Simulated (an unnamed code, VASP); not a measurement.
# Cross-check of C (Diamond) between VASP and the unnamed code, part 2 of 2

Aim: how closely do two programs agree when they are given the same cell, functional and k mesh? The structure shown comes from an earlier run, which isn't shown and may have moved the atoms alone.

VASP 6.6.1 and the unnamed code.

So far: Starting point; the unnamed code: elastic constants, r2SCAN.

## (3) VASP: elastic constants, r2SCAN

Level of this step: r2SCAN; plane waves and PAW (C) (VASP).

The same cell, functional and mesh now go to VASP, with its own data sets.

Lines of VASP's logs that name or quote its potential files are left out.

Input file INCAR:

```
SYSTEM = C
PREC = Accurate
ENCUT = 660
EDIFF = 1E-08
NELM = 120
ISMEAR = 0
SIGMA = 0.01
LREAL = .FALSE.
ALGO = Normal
METAGGA = R2SCAN
LASPH = .TRUE.
NBANDS = 10
LORBIT = 11
LWAVE = .FALSE.
LCHARG = .FALSE.
ISIF = 3
IBRION = 6
NFREE = 2
POTIM = 0.015
NSW = 1
GGA_COMPAT = .FALSE.
EFERMI = MIDGAP
LMIXTAU = .TRUE.
```

Input file POSCAR:

```
C
1.0
    0.0000000000      1.7801431228      1.7801431228
    1.7801431228      0.0000000000      1.7801431228
    1.7801431228      1.7801431228      0.0000000000
C
2
Direct
    0.0000000000      0.0000000000      0.0000000000
    0.2500000000      0.2500000000      0.2500000000
```

Input file KPOINTS:

```
Automatic mesh
0
Gamma
10 10 10
0 0 0
```

PAW data sets: C (PBE family, release 64).

Started as:

```
$ mpirun -np 1 vasp_std
```

Numbers of over 12 decimals in the logs are rounded to 6 here.

Log:

```text
[banner, memory and clock lines left out]
running    1 mpi-ranks, on    1 nodes
 distrk:  each k-point on    1 cores,    1 groups
 distr:  one band on    1 cores,    1 groups

 POSCAR found type information on POSCAR C
 POSCAR found :  1 types and       2 ions
|                                                                             |
|               ----> ADVICE to this user running VASP <----                  |
|                                                                             |
|     You enforced a specific xc type in the INCAR file but a different       |
|     [... a line on the potential file left out ...]
|     I HOPE YOU KNOW WHAT YOU ARE DOING!                                     |
|                                                                             |

 LDA part: xc-table for (None), standard interpolation
 POSCAR, INCAR and KPOINTS ok, starting setup
 FFT: planning ... GRIDC
 FFT: planning ... GRID_SOFT
 FFT: planning ... GRID
 WAVECAR not read
 entering main loop
       N       E                     dE             d eps       ncg     rms          rms(c)
DAV:   1     0.234629058167E+01    0.23463E+01   -0.57203E+03   940   0.986E+02
DAV:   2    -0.214892169716E+02   -0.23836E+02   -0.23023E+02  1306   0.145E+02
DAV:   3    -0.219606545347E+02   -0.47144E+00   -0.47040E+00  1104   0.171E+01
DAV:   4    -0.219615916843E+02   -0.93715E-03   -0.93708E-03  1050   0.884E-01
DAV:   5    -0.219615928710E+02   -0.11867E-05   -0.11867E-05  1060   0.304E-02    0.514E+00
DAV:   6    -0.194688704709E+02    0.24927E+01   -0.33418E-01  1008   0.534E+00    0.420E+00
DAV:   7    -0.224206299966E+02   -0.29518E+01   -0.88864E-01   974   0.722E+00    0.873E-01
DAV:   8    -0.194724460504E+02    0.29482E+01   -0.29779E-01   966   0.479E+00    0.107E+00
DAV:   9    -0.196600075734E+02   -0.18756E+00   -0.33128E-02   964   0.200E+00    0.115E-01
DAV:  10    -0.196679668054E+02   -0.79592E-02   -0.58351E-03   986   0.733E-01    0.158E-01
DAV:  11    -0.196675215413E+02    0.44526E-03   -0.54214E-05  1022   0.744E-02    0.154E-01
DAV:  12    -0.196690268560E+02   -0.15053E-02   -0.24602E-04   940   0.196E-01    0.397E-02
DAV:  13    -0.196690877280E+02   -0.60872E-04   -0.15201E-05  1066   0.516E-02    0.219E-02
DAV:  14    -0.196690867638E+02    0.96424E-06   -0.65767E-08  1034   0.340E-03    0.229E-02
DAV:  15    -0.196690883467E+02   -0.15830E-05   -0.87291E-07  1016   0.104E-02    0.228E-03
DAV:  16    -0.196690883210E+02    0.25736E-07   -0.85533E-08   974   0.312E-03    0.902E-04
DAV:  17    -0.196690882667E+02    0.54245E-07   -0.38921E-09   598   0.813E-04    0.235E-04
DAV:  18    -0.196690882896E+02   -0.22872E-07   -0.21608E-09   524   0.552E-04    0.195E-04
DAV:  19    -0.196690882535E+02    0.36112E-07   -0.75245E-10   476   0.357E-04    0.128E-05
DAV:  20    -0.196690882583E+02   -0.47473E-08   -0.27583E-11   472   0.587E-05
   1 F= -.19669088E+02 E0= -.19669088E+02  d E =0.000000E+00
[... from here on, the cycles between the ionic steps are left out ...]
   2 F= -.19660512E+02 E0= -.19660512E+02  d E =0.000000E+00
   9 F= -.19664396E+02 E0= -.19664396E+02  d E =0.000000E+00
  10 F= -.19664396E+02 E0= -.19664396E+02  d E =0.000000E+00
  11 F= -.19664396E+02 E0= -.19664396E+02  d E =0.000000E+00
  12 F= -.19664396E+02 E0= -.19664396E+02  d E =0.000000E+00
  13 F= -.19664396E+02 E0= -.19664396E+02  d E =0.000000E+00
  14 F= -.19664717E+02 E0= -.19664717E+02  d E =0.000000E+00
 Finite differences progress:
  Degree of freedom:   7/  7
  Displacement:        1/  2
  Total:              13/ 14
 bond charge predicted
       N       E                     dE             d eps       ncg     rms          rms(c)
DAV:   1    -0.196627178615E+02    0.19994E-02   -0.12735E+00  3432   0.874E+00    0.237E-01
DAV:   2    -0.196643204119E+02   -0.16026E-02   -0.93035E-03  3944   0.948E-01    0.154E-01
DAV:   3    -0.196613302395E+02    0.29902E-02   -0.33528E-03  3492   0.597E-01    0.574E-02
DAV:   4    -0.196646685599E+02   -0.33383E-02   -0.17264E-03  3498   0.407E-01    0.130E-02
DAV:   5    -0.196646976142E+02   -0.29054E-04   -0.46471E-05  3718   0.738E-02    0.692E-03
DAV:   6    -0.196647074736E+02   -0.98594E-05   -0.29762E-05  3458   0.541E-02    0.146E-03
DAV:   7    -0.196647171577E+02   -0.96841E-05   -0.70441E-06  3484   0.247E-02    0.452E-04
DAV:   8    -0.196647172524E+02   -0.94688E-07   -0.15722E-07  3930   0.415E-03    0.321E-04
DAV:   9    -0.196647172775E+02   -0.25088E-07   -0.60589E-08  3476   0.270E-03    0.108E-04
DAV:  10    -0.196647172974E+02   -0.19938E-07   -0.31608E-09  1936   0.589E-04    0.574E-05
DAV:  11    -0.196647172953E+02    0.21422E-08   -0.26029E-10  1790   0.171E-04
  15 F= -.19664717E+02 E0= -.19664717E+02  d E =0.000000E+00
 Finite differences progress:
  Degree of freedom:   7/  7
  Displacement:        2/  2
  Total:              14/ 14
```

Hardware: 1 MPI rank of Intel Xeon Platinum 8375C at 2.90GHz (Ice Lake), shared host.

From OUTCAR (step 3):

```text
ion  position               nearest neighbor table
   1  0.000  0.000  0.000-   2 1.54   2 1.54   2 1.54   2 1.54
   2  0.250  0.250  0.250-   1 1.54   1 1.54   1 1.54   1 1.54

  LATTYP: Found a face centered cubic cell.
 ALAT       =     3.5602862456

 Subroutine GETGRP returns: Found 48 space group operations
 (whereof 24 operations were pure point group operations)

The static configuration has the point symmetry T_d .
 The point group associated with its full space group is O_h .

 Found     47 irreducible k-points:

   k-points           NKPTS =     47   k-points in BZ     NKDIM =     47   number of bands    NBANDS=     10

   dimension x,y,z NGX =    24 NGY =   24 NGZ =   24
   dimension x,y,z NGXF=    48 NGYF=   48 NGZF=   48

   ENCUT  =  660.0 eV  48.51 Ry    6.96 a.u.   5.27  5.27  5.27*2*pi/ulx,y,z

   NELECT =       8.0000    total number of electrons

 k-points in reciprocal lattice and weights: Automatic mesh
   0.00000000  0.00000000  0.00000000       0.001
   0.10000000  0.00000000  0.00000000       0.008
   0.20000000  0.00000000  0.00000000       0.008
   0.30000000  0.00000000  0.00000000       0.008
   0.40000000  0.00000000  0.00000000       0.008
   0.50000000  0.00000000  0.00000000       0.004
   0.10000000  0.10000000  0.00000000       0.006
   0.20000000  0.10000000  0.00000000       0.024
   0.30000000  0.10000000  0.00000000       0.024
[...]
-0.30000000  0.40000000  0.20000000       0.024
  -0.30000000  0.50000000  0.20000000       0.012

 average (electrostatic) potential at core
       1 -47.3637       2 -47.3637

 E-fermi :  12.0994

 k-point     1 :       0.0000    0.0000    0.0000
  band No.  band energies     occupation
      1     -12.9805      2.00000
      2       9.5445      2.00000
      3       9.7922      2.00000
      4      10.0332      2.00000
      5      15.4288      0.00000
      6      15.6356      0.00000
      7      15.8535      0.00000
      8      23.7352      0.00000
      9      30.2603      0.00000
    ...

 k-point     2 :       0.1000    0.0000    0.0000
  band No.  band energies     occupation
      1     -12.6906      2.00000
      2       8.0849      2.00000
      3       9.0932      2.00000
      4       9.4028      2.00000
      5      16.1500      0.00000
      6      16.4613      0.00000
      7      16.6027      0.00000
      8      24.0141      0.00000
      9      30.7491      0.00000
    ...

 k-point     3 :       0.2000    0.0000    0.0000
  band No.  band energies     occupation
      1     -11.8262      2.00000
      2       4.6343      2.00000
      3       8.1918      2.00000
      4       8.4670      2.00000
      5      17.3109      0.00000
      6      17.6533      0.00000
      7      17.9032      0.00000
      8      24.7860      0.00000
      9      31.5917      0.00000
    ...

  Total        0.0122776      0.0161896      0.0161896      0.0000000     -0.0371665      0.0000000
  in kB        1.7435271      2.2990655      2.2990655      0.0000000     -5.2779816      0.0000000
  external PRESSURE =       2.1138860 kB  Pullay stress =       0.0000000 kB

  energy-cutoff  :      660.00
  volume of cell :       11.28
      direct lattice vectors                 reciprocal lattice vectors
     0.000000000  1.780143123  1.780143123    -0.280876292  0.280876292  0.280876292
     1.780143123  0.000000000  1.780143123     0.280876292 -0.280876292  0.280876292
     1.780143123  1.780143123  0.000000000     0.280876292  0.280876292 -0.280876292

 POSITION                                       TOTAL-FORCE (eV/Angst)
 -----------------------------------------------------------------------------------
     -0.01500      0.00000      0.00000         0.582643      0.000000      0.000000
      0.89007      0.89007      0.89007        -0.582643      0.000000      0.000000
 -----------------------------------------------------------------------------------
    total drift:                                0.000001     -0.000000     -0.000000

  FREE ENERGIE OF THE ION-ELECTRON SYSTEM (eV)
  ---------------------------------------------------
  free  energy   TOTEN  =       -19.6647172953 eV

  energy  without entropy=      -19.6647172953  energy(sigma->0) =      -19.66471730

  SYMMETRIZED ELASTIC MODULI (kBar)
 Direction    XX          YY          ZZ          XY          YZ          ZX
 --------------------------------------------------------------------------------
 XX       11135.4652   1214.5816   1214.5816      0.0000      0.0000     -0.0000
 YY        1214.5816  11135.4652   1214.5816      0.0000     -0.0000      0.0000
 ZZ        1214.5816   1214.5816  11135.4652     -0.0000      0.0000      0.0000
 XY           0.0000      0.0000     -0.0000   5925.4502      0.0000      0.0000
 YZ           0.0000     -0.0000      0.0000      0.0000   5925.4502      0.0000
 ZX          -0.0000      0.0000      0.0000      0.0000      0.0000   5925.4502
 --------------------------------------------------------------------------------

 Eigenvectors and eigenvalues of the dynamical matrix
 ----------------------------------------------------

   1 f  =   39.758689 THz   249.811213 2PiTHz 1326.207126 cm-1   164.428653 meV
             X         Y         Z           dx          dy          dz
      0.000000  0.000000  0.000000     0.000000   -0.707107    0.000000
      0.890072  0.890072  0.890072     0.000000    0.707107    0.000000

   2 f  =   39.758689 THz   249.811213 2PiTHz 1326.207126 cm-1   164.428653 meV
             X         Y         Z           dx          dy          dz
      0.000000  0.000000  0.000000    -0.707107    0.000000    0.000000
      0.890072  0.890072  0.890072     0.707107    0.000000    0.000000

   3 f  =   39.758689 THz   249.811213 2PiTHz 1326.207126 cm-1   164.428653 meV
             X         Y         Z           dx          dy          dz
      0.000000  0.000000  0.000000     0.000000    0.000000   -0.707107
      0.890072  0.890072  0.890072     0.000000    0.000000    0.707107

   4 f  =    0.000000 THz     0.000000 2PiTHz    0.000000 cm-1     0.000000 meV
             X         Y         Z           dx          dy          dz
      0.000000  0.000000  0.000000     0.707107    0.000000    0.000000
      0.890072  0.890072  0.890072     0.707107    0.000000    0.000000

   5 f  =    0.000000 THz     0.000000 2PiTHz    0.000000 cm-1     0.000000 meV
             X         Y         Z           dx          dy          dz
      0.000000  0.000000  0.000000     0.000000    0.707107    0.000000
      0.890072  0.890072  0.890072     0.000000    0.707107    0.000000

   6 f  =    0.000000 THz     0.000000 2PiTHz    0.000000 cm-1     0.000000 meV
             X         Y         Z           dx          dy          dz
      0.000000  0.000000  0.000000     0.000000    0.000000    0.707107
      0.890072  0.890072  0.890072     0.000000    0.000000    0.707107

 ELASTIC MODULI CONTR FROM IONIC RELAXATION (kBar)
 Direction    XX          YY          ZZ          XY          YZ          ZX
 --------------------------------------------------------------------------------
 XX          -0.0000     -0.0000     -0.0000     -0.0000     -0.0000      0.0000
 YY          -0.0000     -0.0000     -0.0000     -0.0000     -0.0000      0.0000
 ZZ          -0.0000     -0.0000     -0.0000     -0.0000     -0.0000      0.0000
 XY          -0.0000     -0.0000     -0.0000    -22.4407      0.0000      0.0000
 YZ          -0.0000     -0.0000     -0.0000      0.0000    -22.4407      0.0000
 ZX           0.0000      0.0000      0.0000      0.0000      0.0000    -22.4407
 --------------------------------------------------------------------------------

 TOTAL ELASTIC MODULI (kBar)
 Direction    XX          YY          ZZ          XY          YZ          ZX
 --------------------------------------------------------------------------------
 XX       11135.4652   1214.5816   1214.5816      0.0000     -0.0000     -0.0000
 YY        1214.5816  11135.4652   1214.5816      0.0000     -0.0000      0.0000
 ZZ        1214.5816   1214.5816  11135.4652     -0.0000      0.0000      0.0000
 XY           0.0000      0.0000     -0.0000   5903.0095      0.0000      0.0000
 YZ          -0.0000     -0.0000      0.0000      0.0000   5903.0095      0.0000
 ZX          -0.0000      0.0000      0.0000      0.0000      0.0000   5903.0095
 --------------------------------------------------------------------------------

 total charge
# of ion       s       p       d       tot
------------------------------------------
    1        0.844   1.746   0.000   2.589
    2        0.844   1.746   0.000   2.589
--------------------------------------------------
tot          1.687   3.491   0.000   5.178

[... 3 further parts left out ...]
```

CONTCAR:

```
C
   1.00000000000000
     0.0000000000000000    1.7801431228000000    1.7801431228000000
     1.7801431228000000    0.0000000000000000    1.7801431228000000
     1.7801431228000000    1.7801431228000000    0.0000000000000000
  C
     2
Direct
     0.0042131443836961   -0.0042131443836961   -0.0042131443836961
     0.2500000000000000    0.2500000000000000    0.2500000000000000
```

Levels, forces or a CONTCAR printed for this step are those of its last displaced cell, not of the structure at rest.

## (4) Side by side

Known differences besides the potentials themselves: VASP keeps PBE cores, the unnamed code makes them for the functional; fixed occupations in the unnamed code, narrow Gaussian smearing in VASP; the cutoff is 500 eV in the unnamed code and 660 eV in VASP; VASP takes each elastic constant from one size of strain, the unnamed code from those that its log lists. Total energies have different zeros and are not compared.

The two programs side by side:

| quantity | unnamed code | VASP | difference |
| --- | --- | --- | --- |
| C11 (GPa) | 1110.3 | 1113.5 | -0.29 % |
| C22 (GPa) | 1110.3 | 1113.5 | -0.29 % |
| C33 (GPa) | 1110.3 | 1113.5 | -0.29 % |
| C12 (GPa) | 119.5 | 121.5 | -1.58 % |
| C13 (GPa) | 119.5 | 121.5 | -1.58 % |
| C23 (GPa) | 119.5 | 121.5 | -1.58 % |
| C44 (GPa) | 585.8 | 590.3 | -0.77 % |
| C55 (GPa) | 585.8 | 590.3 | -0.77 % |
| C66 (GPa) | 585.8 | 590.3 | -0.77 % |

## (5) Results

- difference in C12 (elastic constants, r2SCAN): -1.6 %

What this shows: The difference in C12 is -1.6 % (elastic constants, r2SCAN), within the 5 % picked in this series as the mark of a large difference. How closely two codes agree says nothing of how well the functional describes the real material.

[Lines on the potential files, build, host, timing and source positions are cut from VASP's logs without a mark.]

[Logs are printed without paths, hosts, clocks, repeated set-up lines and the standing remarks that a program may print on its own settings, such as how far it seeks lower states.]

[Hosts, paths, dates, database ids (printed as entryN), source tags and the programs' standing remarks are cut or masked in the printed files.]

[VASP runs that did not converge can be left out without a line of their own.]
